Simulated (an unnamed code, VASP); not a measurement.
# TiTe2: VASP beside the unnamed code, part 2 of 2

Aim: how closely do two programs agree when they are given the same cell, functional and k mesh? Of the first pair: The structure shown is the start of the unnamed-code relaxation below; VASP solves that cell, so the two are compared at the walk's first step.

VASP 6.6.1 and the unnamed code.

So far: The structure; the unnamed code: relaxation, r2SCAN; VASP: single point, r2SCAN, start cell, pair 1.

**3. VASP: single point, r2SCAN, start cell, pair 1 (continued)**

Level of this step: r2SCAN, no spin polarisation; plane waves and PAW (Ti_sv, Te) (VASP).

Numbers of over 12 decimals in the logs are rounded to 6 here.

Parts of OUTCAR (step 3):

```text
ion  position               nearest neighbor table
   1  0.000  0.000  0.000-   2 2.76   3 2.76   3 2.76   2 2.76   2 2.76   3 2.76
   2  0.667  0.333  0.246-   1 2.76   1 2.76   1 2.76
   3  0.333  0.667  0.754-   1 2.76   1 2.76   1 2.76

  LATTYP: Found a hexagonal cell.
 ALAT       =     3.7824830000
 C/A-ratio  =     1.8165326850

 Subroutine GETGRP returns: Found 12 space group operations
 (whereof 12 operations were pure point group operations)

The static configuration has the point symmetry D_3d.

 Found    192 irreducible k-points:

   k-points           NKPTS =    192   k-points in BZ     NKDIM =    192   number of bands    NBANDS=     18

   dimension x,y,z NGX =    28 NGY =   28 NGZ =   48
   dimension x,y,z NGXF=    56 NGYF=   56 NGZF=   96

   ENCUT  =  440.0 eV  32.34 Ry    5.69 a.u.   6.47  6.47 11.75*2*pi/ulx,y,z

   NELECT =      24.0000    total number of electrons

 k-points in reciprocal lattice and weights: Automatic mesh
   0.00000000  0.00000000  0.00000000       0.001
   0.06666667  0.00000000  0.00000000       0.003
   0.13333333  0.00000000  0.00000000       0.003
   0.20000000 -0.00000000  0.00000000       0.003
   0.26666667  0.00000000  0.00000000       0.003
   0.33333333 -0.00000000  0.00000000       0.003
   0.40000000  0.00000000  0.00000000       0.003
   0.46666667 -0.00000000  0.00000000       0.003
   0.06666667  0.06666667  0.00000000       0.003
[...]
0.33333333  0.26666667  0.50000000       0.007
   0.33333333  0.33333333  0.50000000       0.001

 average (electrostatic) potential at core
       1 -80.2597       2 -92.8764       3 -92.8764

 E-fermi :   6.1208

 k-point     1 :       0.0000    0.0000    0.0000
  band No.  band energies     occupation
    ...
      6      -5.4064      2.00000
      7       0.9455      2.00000
      8       4.1339      2.00000
      9       4.1339      2.00000
     10       5.9870      1.89719
     11       6.4723     -0.03224
     12       6.4723     -0.03224
     13       6.5761     -0.00592
     14       7.0283     -0.00000
     15       7.0283     -0.00000
    ...

 k-point     2 :       0.0667    0.0000    0.0000
  band No.  band energies     occupation
    ...
      7       1.0058      2.00000
      8       3.9883      2.00000
      9       4.1406      2.00000
     10       6.0107      1.79324
     11       6.1170      1.03242
     12       6.2564      0.09620
     13       6.5360     -0.01240
     14       7.1026     -0.00000
     15       7.1905     -0.00000
     16       9.1387     -0.00000
    ...

 k-point     3 :       0.1333    0.0000    0.0000
  band No.  band energies     occupation
    ...
      8       3.6335      2.00000
      9       4.1554      2.00000
     10       5.2208      2.00000
     11       5.8922      2.06861
     12       6.0266      1.70768
     13       6.4819     -0.02843
     14       7.1964     -0.00000
     15       7.3872     -0.00000
     16       8.7907     -0.00000
     17       9.2264     -0.00000
    ...

  Total        0.5253384      0.5253386      0.5234492     -0.0000001     -0.0000000      0.0000000
  in kB        9.8865512      9.8865551      9.8509979     -0.0000015     -0.0000000      0.0000000
  external PRESSURE =       9.8747014 kB  Pullay stress =       0.0000000 kB

  energy-cutoff  :      440.00
  volume of cell :       85.13
      direct lattice vectors                 reciprocal lattice vectors
     3.782483000  0.000000000  0.000000000     0.264376601  0.152637913  0.000000000
    -1.891242000  3.275727000  0.000000000     0.000000000  0.305275745  0.000000000
     0.000000000  0.000000000  6.871004000     0.000000000  0.000000000  0.145539138

 POSITION                                       TOTAL-FORCE (eV/Angst)
 -----------------------------------------------------------------------------------
      0.00000      0.00000      0.00000         0.000000      0.000000      0.000000
      1.89124      1.09191      1.69018        -0.000000     -0.000000      0.161073
     -0.00000      2.18382      5.18082         0.000000      0.000000     -0.161073
 -----------------------------------------------------------------------------------
    total drift:                               -0.000000     -0.000000     -0.000000

  FREE ENERGIE OF THE ION-ELECTRON SYSTEM (eV)
  ---------------------------------------------------
  free  energy   TOTEN  =       -66.2812658885 eV

  energy  without entropy=      -66.2823108397  energy(sigma->0) =      -66.28161421

 total charge
# of ion       s       p       d       tot
------------------------------------------
    1        2.167   6.134   1.814  10.115
    2        1.387   2.059   0.036   3.482
    3        1.387   2.059   0.036   3.482
--------------------------------------------------
tot          4.940  10.251   1.887  17.078

[... 3 further parts left out ...]
```

This run has no spin polarisation, so a moment on Ti, if there is one, isn't seen.

**4. Comparison**

Known differences besides the potentials themselves: VASP keeps PBE cores, the unnamed code makes them for the functional; the data sets hold 44 valence electrons in the unnamed code (on its PAW soft_1 files) and 24 in VASP; the cutoff is 500 eV in the unnamed code and 440 eV in VASP; in our runs with r2SCAN, forces from VASP's data set Ti_sv part from the unnamed code's all-electron ones, so neither program is the reference here. Total energies have different zeros and are not compared.

Forces (eV/Å; atoms numbered as in POSCAR):

| atom | unnamed code x, y, z | VASP x, y, z |
| --- | --- | --- |
| Ti1 | 0.000, 0.000, 0.000 | 0.000, 0.000, 0.000 |
| Te2 | 0.000, 0.000, 0.145 | 0.000, 0.000, 0.161 |
| Te3 | 0.000, 0.000, -0.145 | 0.000, 0.000, -0.161 |

The forces differ by 7.6 meV/Å r.m.s., which is 10.0 % of the r.m.s. force of 0.076 eV/Å (both taken over all components).

**5. The unnamed code: relaxation, r2SCAN**

This run makes the geometry at which the two programs are then compared.

The structure compared here is the end of the unnamed-code relaxation.

This is the run of step 2 again, met here at its other cell.

**6. VASP: single point, r2SCAN, cell relaxed in part, pair 2**

The same cell, functional, mesh and smearing now go to VASP, with its own data sets.

Input file INCAR:

```
SYSTEM = TiTe2
PREC = Accurate
ENCUT = 550
EDIFF = 1E-06
NELM = 120
ISMEAR = 1
SIGMA = 0.2
LREAL = .FALSE.
ALGO = Normal
METAGGA = R2SCAN
LASPH = .TRUE.
NBANDS = 18
LORBIT = 11
LWAVE = .FALSE.
LCHARG = .FALSE.
ISIF = 2
GGA_COMPAT = .FALSE.
LMIXTAU = .TRUE.
KPAR = 2
```

Input file POSCAR:

```
TiTe2
1.0
    3.7974820608      0.0000000000      0.0000000000
   -1.8987410304      3.2887159351      0.0000000000
    0.0000000000      0.0000000000      6.8168355496
Ti Te
1 2
Direct
    0.0000000000      0.0000000000      0.0000000000
    0.6666666667      0.3333333333      0.2490085057
    0.3333333333      0.6666666667      0.7509914943
```

Input file KPOINTS:

```
Automatic mesh
0
Gamma
15 15 8
0 0 0
```

Potentials, in the order of the species: Ti_sv and Te (PBE family, release 64).

Run with:

```console
mpirun -np 2 vasp_std
```

Output:

```text
[banner, memory and clock lines left out]
running    2 mpi-ranks, on    1 nodes
[...]
[... a notice as in an earlier step ...]

 LDA part: xc-table for (None), standard interpolation
 POSCAR, INCAR and KPOINTS ok, starting setup
[...]
entering main loop
       N       E                     dE             d eps       ncg     rms          rms(c)
DAV:   1     0.133436039125E+03    0.13344E+03   -0.11361E+04  6912   0.132E+03
DAV:   2    -0.549836347783E+02   -0.18842E+03   -0.18457E+03  7420   0.320E+02
DAV:   3    -0.726117458366E+02   -0.17628E+02   -0.17170E+02 11122   0.901E+01
DAV:   4    -0.732528606178E+02   -0.64111E+00   -0.63776E+00  9082   0.162E+01
[...]
DAV:  18    -0.662891872721E+02   -0.23556E-05   -0.85557E-06  7796   0.251E-02    0.611E-03
DAV:  19    -0.662891858345E+02    0.14376E-05   -0.33621E-07  4158   0.622E-03    0.452E-03
DAV:  20    -0.662891865606E+02   -0.72610E-06   -0.35551E-07  4020   0.565E-03
   1 F= -.66289187E+02 E0= -.66289511E+02  d E =0.972410E-03
```

From OUTCAR (step 6):

```text
  Total        0.1800230      0.1800230      0.1540047      0.0000000      0.0000000      0.0000000
  in kB        3.3879233      3.3879233      2.8982753      0.0000000      0.0000000      0.0000000
  external PRESSURE =       3.2247073 kB  Pullay stress =       0.0000000 kB

 POSITION                                       TOTAL-FORCE (eV/Angst)
 -----------------------------------------------------------------------------------
      0.00000      0.00000      0.00000         0.000000      0.000000      0.000000
      1.89874      1.09624      1.69745         0.000000     -0.000000      0.014364
     -0.00000      2.19248      5.11939        -0.000000      0.000000     -0.014364
 -----------------------------------------------------------------------------------
    total drift:                                0.000000     -0.000000     -0.000000

  FREE ENERGIE OF THE ION-ELECTRON SYSTEM (eV)
  ---------------------------------------------------
  free  energy   TOTEN  =       -66.2891865606 eV

  energy  without entropy=      -66.2901589710  energy(sigma->0) =      -66.28951070

[... 1 part as in an earlier step ...]

[... 2 further parts left out ...]
[key lines of the parts left out:]
E-fermi :   6.1305
```

The run ends at a pressure of 0.32 GPa, with forces up to 0.014 eV/Å.

**7. Comparison**

What differs besides the data sets and the points named for the pairs above, as far as they apply: the data sets hold 44 valence electrons in the unnamed code (on its PAW soft_1 files) and 24 in VASP; the cutoff is 500 eV in the unnamed code and 550 eV in VASP; the unnamed code's pressure holds a Pulay correction, VASP's none. Total energies have different zeros and are not compared.

Compared:

```csv
quantity,unnamed code,VASP,difference
pressure (GPa),0.24,0.32,-0.09
```

The largest component of a force difference here is 14 meV/Å.

**8. Outcome**

```
r.m.s. force difference (single point, r2SCAN, start cell, pair 1)           : 7.6 meV/Å
difference in pressure (single point, r2SCAN, cell relaxed in part, pair 2)  : -0.086 GPa
r.m.s. force difference (single point, r2SCAN, cell relaxed in part, pair 2) : 6.7 meV/Å
```

The r.m.s. force difference is 7.6 meV/Å (single point, r2SCAN, start cell, pair 1), within the 12 meV/Å picked in this series as the mark of a large difference. The data sets hold unlike numbers of valence electrons (44 in the unnamed code and 24 in VASP), so part of the differences may come from the potentials. Such differences can come from data sets, numerical settings and the points named under the comparisons, not from the functional's error against experiment.

[Lines on the potential files, build, host, timing and source positions are cut from VASP's logs without a mark.]

[Logs are printed without paths, hosts, clocks, repeated set-up lines and the standing remarks that a program may print on its own settings, such as how far it seeks lower states.]

[Hosts, paths, dates, database ids (printed as entryN), source tags and the programs' standing remarks are cut or masked in the printed files.]

[VASP runs that did not converge can be left out without a line of their own.]
